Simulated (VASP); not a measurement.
# IrPt (R-3m) in VASP: single point with PBEsol

Aim: the single point of IrPt with PBEsol.

All numbers are computed with VASP 6.6.1; they aren't measurements. Logs are shortened: lines on timing, memory, paths and dates and some standing lists are left out, and cuts for length are marked.

**1. The cell of the first run**

Symmetry: R-3m, No. 166, trigonal system. Conventional cell: a = 2.785 Å, b = 2.785 Å, c = 13.499 Å, α = 90.00°, β = 90.00°, γ = 120.00°. Ir (site symmetry -3m) has 6 Pt at 2.77 Å and 6 Ir at 2.78 Å within 3.6 Å. Pt (site symmetry -3m) has 6 Ir at 2.77 Å and 6 Pt at 2.78 Å within 3.6 Å.

**2. Single point, PBEsol**

INCAR

```
SYSTEM = IrPt
ALGO     = Normal         ! electronic algorithm
EDIFF    = 1E-6           ! SCF threshold, eV
ENCUT    = 500            ! plane-wave cutoff, eV
GGA      = PS             ! functional
GGA_COMPAT= .False.      
ISIF     = 2              ! what is computed and relaxed
ISMEAR   = 0              ! smearing method
LASPH    = .True.         ! aspherical terms in the spheres
LCHARG   = .False.        ! write CHGCAR
LREAL    = .False.        ! projectors in reciprocal space
LWAVE    = .False.        ! write WAVECAR
NBANDS   = 16             ! bands
NELM     = 120            ! most SCF steps
PREC     = Accurate       ! precision mode
SIGMA    = 0.1            ! smearing width, eV
```

KPOINTS

```
k-points
0
Gamma
  6 6 6
  0 0 0
```

POSCAR

```
IrPt
1.0
    1.3924249017      0.8039168918      4.4996969227
   -1.3924249017      0.8039168918      4.4996969227
    0.0000000000     -1.6078337837      4.4996969227
Ir Pt
1 1
Direct
    0.0000000000      0.0000000000      0.0000000000
    0.5000000000      0.5000000000      0.5000000000
```

Potentials or basis: VASP PAW PBE potentials, release 64 (Ir, Pt).

The run is started by

```
> cat potpaw_PBE.64/Ir/POTCAR potpaw_PBE.64/Pt/POTCAR > POTCAR
> mpirun -np 1 vasp_std > vasp.out
```

OUTCAR:

```text
SYSTEM = IrPt
   EDIFF = 1E-6
   ENCUT = 500
   GGA = PS
   ISIF = 2
   ISMEAR = 0
   LASPH = .True.
   LREAL = .False.
   NELM = 120
   PREC = Accurate

 ion  position               nearest neighbor table
   1  0.000  0.000  0.000-   2 2.77   2 2.77   2 2.77   2 2.77   2 2.77   2 2.77
   2  0.500  0.500  0.500-   1 2.77   1 2.77   1 2.77   1 2.77   1 2.77   1 2.77

  LATTYP: Found a trigonal (rhomboedric) cell.
 ALAT       =     4.7783262626
 COS(alpha) =     0.8301670479

  Lattice vectors:

 A1 = (   1.3924249017,   0.8039168918,   4.4996969227)
 A2 = (  -1.3924249017,   0.8039168918,   4.4996969227)
 A3 = (   0.0000000000,  -1.6078337837,   4.4996969227)

Analysis of symmetry for initial positions (statically):
=====================================================================
 Subroutine PRICEL returns:
 Original cell was already a primitive cell.

 Routine SETGRP: Setting up the symmetry group for a
 trigonal (rhombohedral) supercell.

 Subroutine GETGRP returns: Found 12 space group operations
 (whereof 12 operations were pure point group operations)
 out of a pool of 12 trial point group operations.

The static configuration has the point symmetry D_3d.

Analysis of symmetry for dynamics (positions and initial velocities):
=====================================================================
 Subroutine PRICEL returns:
 Original cell was already a primitive cell.

 Routine SETGRP: Setting up the symmetry group for a
 trigonal (rhombohedral) supercell.

 Subroutine GETGRP returns: Found 12 space group operations
 (whereof 12 operations were pure point group operations)
 out of a pool of 12 trial point group operations.

The dynamic configuration has the point symmetry D_3d.

 Subroutine INISYM returns: Found 12 space group operations
 (whereof 12 operations are pure point group operations),
 and found     1 'primitive' translations

----------------------------------------------------------------------------------------

                                     Primitive cell

  volume of cell :      30.2216

  direct lattice vectors                    reciprocal lattice vectors
     1.392424902  0.803916892  4.499696923     0.359085793  0.207318279  0.074079063
    -1.392424902  0.803916892  4.499696923    -0.359085793  0.207318279  0.074079063
     0.000000000 -1.607833784  4.499696923     0.000000000 -0.414636558  0.074079063

  length of vectors
     4.778326263  4.778326263  4.778326263     0.421202069  0.421202069  0.421202069

  position of ions in fractional coordinates (direct lattice)
     0.000000000  0.000000000  0.000000000
     0.500000000  0.500000000  0.500000000

  ion indices of the primitive-cell ions
   primitive index   ion index
                 1           1
                 2           2

----------------------------------------------------------------------------------------

 KPOINTS: k-points

Automatic generation of k-mesh.
 Grid dimensions read from file:
 generate k-points for:    6    6    6

 Generating k-lattice:

  Cartesian coordinates                     Fractional coordinates (reciprocal lattice)
     0.059847632  0.034553047  0.012346511     0.166666667  0.000000000 -0.000000000
    -0.059847632  0.034553047  0.012346511     0.000000000  0.166666667 -0.000000000
     0.000000000 -0.069106093  0.012346511    -0.000000000 -0.000000000  0.166666667

  Length of vectors
     0.070200345  0.070200345  0.070200345

  Shift w.r.t. Gamma in fractional coordinates (k-lattice)
     0.000000000  0.000000000  0.000000000

 Subroutine IBZKPT returns following result:
 ===========================================

 Found     32 irreducible k-points:

 Following reciprocal coordinates:
            Coordinates               Weight
  0.000000  0.000000  0.000000      1.000000
  0.166667  0.000000  0.000000      6.000000
  0.333333 -0.000000  0.000000      6.000000
  0.500000  0.000000  0.000000      3.000000
  0.166667  0.166667  0.000000      6.000000
  0.333333  0.166667  0.000000     12.000000
[... 16 lines left out ...]
  0.500000  0.500000  0.166667      6.000000
 -0.333333  0.500000  0.166667     12.000000
 [... further k-points ...]
   k-points           NKPTS =     32   k-points in BZ     NKDIM =     32   number of bands    NBANDS=     16
   number of dos      NEDOS =    301   number of ions     NIONS =      2
   total plane-waves  NPLWV =  46656
   dimension x,y,z NGX =    36 NGY =   36 NGZ =   36
   dimension x,y,z NGXF=    72 NGYF=   72 NGZF=   72
   ions per type =               1   1
   NGX,Y,Z   is equivalent  to a cutoff of  12.53, 12.53, 12.53 a.u.
   NGXF,Y,Z  is equivalent  to a cutoff of  25.05, 25.05, 25.05 a.u.
 SYSTEM =  IrPt
   PREC   = accura    normal or accurate (medium, high low for compatibility)
   ISTART =      0    job   : 0-new  1-cont  2-samecut
   ICHARG =      2    charge: 1-file 2-atom 10-const
   ISPIN  =      1    spin polarized calculation?
   LNONCOLLINEAR =      F non collinear calculations
   LSORBIT =      F    spin-orbit coupling
   LASPH  =      T    aspherical Exc in radial PAW
   ENCUT  =  500.0 eV  36.75 Ry    6.06 a.u.   8.71  8.71  8.71*2*pi/ulx,y,z
   NELM   =    120;   NELMIN=  2; NELMDL= -5     # of ELM steps
   EDIFF  = 0.1E-05   stopping-criterion for ELM
   LREAL  =      F    real-space projection
   EDIFFG = 0.1E-04   stopping-criterion for IOM
   NSW    =      0    number of steps for IOM
   IBRION =     -1    ionic relax: 0-MD 1-quasi-New 2-CG
   NFREE  =      0    steps in history (QN), initial steepest desc. (CG)
   ISIF   =      2    stress and relaxation
   ISYM   =      2    0-nonsym 1-usesym 2-fastsym
   POTIM  = 0.5000    time-step for ionic-motion
   TEBEG  =    0.0;   TEEND  =   0.0 temperature during run
   PSTRESS=    0.0 pullay stress
   NELECT =      19.0000    total number of electrons
   NUPDOWN=      -1.0000    fix difference up-down
   EMIN   =  10.00;   EMAX   =-10.00  energy-range for DOS
   EFERMI =   0.00;   METHOD = LEGACY
   ISMEAR =     0;   SIGMA  =   0.10  broadening in eV -4-tet -1-fermi 0-gaus
   EFERMI_NEDOS =   21; number of points for ismear=-14 and -15
   IALGO  =     38    algorithm
   IMIX   =      4    mixing-type and parameters
     AMIX     =   0.40;   BMIX     =  1.00
     AMIX_MAG =   1.60;   BMIX_MAG =  1.00
  volume/ion in A,a.u.               =      15.11       101.97
  Fermi-wavevector in a.u.,A,eV,Ry     =   1.402448  2.650243 26.760774  1.966861
  Thomas-Fermi vector in A             =   2.525209
   LORBIT       =      0    0 simple, 1 ext, 2 COOP (PROOUT), +10 PAW based schemes
   GGA     = PS    functional components
   LHFCALC =     F    Hartree Fock is set to
   AEXX    =    0.0000 exact exchange contribution
   IVDW    =     0    specifies the selected vdW correction
   LEPSILON=     F    determine dielectric tensor
   LRPA    =     F    only Hartree local field effects (RPA)
 non-spin polarized calculation
 Gauss-broadening in eV      SIGMA  =   0.10
  energy-cutoff  :      500.00
  volume of cell :       30.22
 maximum number of plane-waves:       780
   NGX = 17   NGY = 17   NGZ = 17

 number of electron      19.0000001 magnetization

 Free energy of the ion-electron system (eV)
  ---------------------------------------------------
  ext. energy  EPLUGINS =         0.00000000
  ---------------------------------------------------
  free energy    TOTEN  =       -16.59793152 eV

  energy without entropy =      -16.58273616  energy(sigma->0) =      -16.59033384

 E-fermi :  10.0908     XC(G=0): -13.6702

 val. band max:       10.0694163912   @ k =   0.5000   0.5000   0.3333
 cond. band min:      10.1194741544   @ k =  -0.3333   0.3333   0.1667
 fundamental gap:      0.0500577633
 Fermi energy:        10.0907713416

 k-point     1 :       0.0000    0.0000    0.0000
  band No.  band energies     occupation
      1      -0.2887      2.00000
      2       2.7073      2.00000
      3       6.1139      2.00000
      4       6.1139      2.00000
      5       6.4995      2.00000
      6       6.5301      2.00000
[... 8 lines left out ...]
     15      24.6230      0.00000
     16      28.9385      0.00000

 k-point     2 :       0.1667    0.0000    0.0000
  band No.  band energies     occupation
      1       0.6992      2.00000
      2       3.5304      2.00000
      3       5.6080      2.00000
      4       5.8829      2.00000
      5       6.6760      2.00000
      6       6.8632      2.00000
[... 8 lines left out ...]
     15      26.1052      0.00000
     16      26.8029      0.00000

 k-point     3 :       0.3333   -0.0000    0.0000
  band No.  band energies     occupation
      1       2.8811      2.00000
      2       4.2359      2.00000
      3       4.9882      2.00000
      4       5.3412      2.00000
      5       6.2645      2.00000
      6       6.6892      2.00000
[... 8 lines left out ...]
     15      23.0354      0.00000
     16      26.8069      0.00000

 k-point     4 :       0.5000    0.0000    0.0000
  band No.  band energies     occupation
      1       3.6558      2.00000
      2       4.0597      2.00000
      3       4.7395      2.00000
      4       5.2397      2.00000
      5       6.2618      2.00000
      6       6.8740      2.00000
[... 8 lines left out ...]
     15      24.2657      0.00000
     16      24.6717      0.00000

 k-point     5 :       0.1667    0.1667    0.0000
  band No.  band energies     occupation
      1       0.7642      2.00000
      2       3.4719      2.00000
      3       5.6194      2.00000
      4       5.9646      2.00000
      5       6.5852      2.00000
      6       6.8043      2.00000
[... 8 lines left out ...]
     15      25.9321      0.00000
     16      26.0900      0.00000

 k-point     6 :       0.3333    0.1667    0.0000
  band No.  band energies     occupation
      1       2.4283      2.00000
      2       4.5477      2.00000
      3       4.9968      2.00000
      4       5.2518      2.00000
      5       5.9110      2.00000
      6       6.5177      2.00000
[... 8 lines left out ...]
     15      23.7713      0.00000
     16      24.9263      0.00000

 k-point     7 :       0.5000    0.1667    0.0000
  band No.  band energies     occupation
      1       4.2690      2.00000
      2       4.5702      2.00000
      3       4.8193      2.00000
      4       4.9975      2.00000
      5       5.7162      2.00000
      6       6.0350      2.00000
[... 8 lines left out ...]
     15      22.5187      0.00000
     16      23.0399      0.00000

 k-point     8 :      -0.3333    0.1667   -0.0000
  band No.  band energies     occupation
      1       4.0399      2.00000
      2       4.3461      2.00000
      3       4.8989      2.00000
      4       5.6555      2.00000
      5       5.6632      2.00000
      6       6.1241      2.00000
[... 8 lines left out ...]
     15      20.3533      0.00000
     16      23.0249      0.00000

 k-point     9 :      -0.1667    0.1667    0.0000
  band No.  band energies     occupation
      1       2.2768      2.00000
      2       4.6883      2.00000
      3       4.8140      2.00000
      4       5.3782      2.00000
      5       6.2404      2.00000
      6       6.5866      2.00000
[... 8 lines left out ...]
     15      24.1777      0.00000
     16      24.1940      0.00000
[... 172 lines left out ...]
 k-point    19 :       0.3333    0.3333    0.1667
  band No.  band energies     occupation
      1       1.3418      2.00000
      2       3.3912      2.00000
      3       5.5859      2.00000
      4       5.7221      2.00000
      5       6.2627      2.00000
      6       6.7797      2.00000
[... 8 lines left out ...]
     15      26.0033      0.00000
     16      26.7325      0.00000

 k-point    20 :       0.5000    0.3333    0.1667
  band No.  band energies     occupation
      1       2.8664      2.00000
      2       4.2976      2.00000
      3       4.7463      2.00000
      4       5.0712      2.00000
      5       5.9126      2.00000
      6       6.4505      2.00000
[... 8 lines left out ...]
     15      23.0758      0.00000
     16      25.9582      0.00000

 k-point    21 :      -0.3333    0.3333    0.1667
  band No.  band energies     occupation
      1       3.7387      2.00000
      2       3.9240      2.00000
      3       4.3946      2.00000
      4       5.3507      2.00000
      5       6.5155      2.00000
      6       6.7528      2.00000
[... 8 lines left out ...]
     15      23.3411      0.00000
     16      24.5797      0.00000

 k-point    22 :      -0.1667    0.3333    0.1667
  band No.  band energies     occupation
      1       3.5206      2.00000
      2       3.9006      2.00000
      3       4.3787      2.00000
      4       5.8427      2.00000
      5       6.4939      2.00000
      6       7.0512      2.00000
[... 8 lines left out ...]
     15      20.1878      0.00000
     16      22.3077      0.00000

 k-point    23 :       0.5000    0.5000    0.1667
  band No.  band energies     occupation
      1       2.8114      2.00000
      2       3.3218      2.00000
      3       3.8761      2.00000
      4       6.4987      2.00000
      5       6.5414      2.00000
      6       6.8353      2.00000
[... 8 lines left out ...]
     15      23.5099      0.00000
     16      24.0435      0.00000

 k-point    24 :      -0.3333    0.5000    0.1667
  band No.  band energies     occupation
      1       3.3973      2.00000
      2       3.4887      2.00000
      3       4.1272      2.00000
      4       5.6556      2.00000
      5       6.8417      2.00000
      6       7.1802      2.00000
[... 8 lines left out ...]
     15      22.6898      0.00000
     16      23.8512      0.00000

 [... further k-points ...]
[... 5 lines left out ...]
  --------------------------------------------------------------------------------------
  -------------------------------------------------------------------------------------
  Total       -2.2622829     -2.2622829     -2.4337572      0.0000000      0.0000000      0.0000000
  in kB     -119.9333752   -119.9333752   -129.0239672      0.0000000      0.0000000      0.0000000
  external PRESSURE =    -122.9635725 kB  Pullay stress =       0.0000000 kB

 VOLUME and BASIS-vectors are now :
 -----------------------------------------------------------------------------
  energy-cutoff  :      500.00
  volume of cell :       30.22
      direct lattice vectors                 reciprocal lattice vectors
     1.392424902  0.803916892  4.499696923     0.359085793  0.207318279  0.074079063
    -1.392424902  0.803916892  4.499696923    -0.359085793  0.207318279  0.074079063
     0.000000000 -1.607833784  4.499696923     0.000000000 -0.414636558  0.074079063

 POSITION                                       TOTAL-FORCE (eV/Angst)
 -----------------------------------------------------------------------------------
      0.00000      0.00000      0.00000         0.000000      0.000000     -0.000000
      0.00000     -0.00000      6.74955        -0.000000     -0.000000      0.000000
 -----------------------------------------------------------------------------------
    total drift:                                0.000000     -0.000000      0.000000

  FREE ENERGIE OF THE ION-ELECTRON SYSTEM (eV)
  ---------------------------------------------------
  free  energy   TOTEN  =       -16.5979315155 eV

  energy  without entropy=      -16.5827361635  energy(sigma->0) =      -16.59033384
```

Wall time 29 s (1 thread of Intel Xeon Platinum 8488C (Sapphire Rapids), shared host); peak memory 0.21 GiB.

What came out:

```
Free energy : -16.5979 eV
Pressure    : -12.3 GPa
```

Caveat: the k points lie up to 0.44 Å⁻¹ apart; the PAW data sets were made with another functional, which shifts forces and pressure a little; spin-orbit coupling is left out, which moves the levels of the heavy elements.
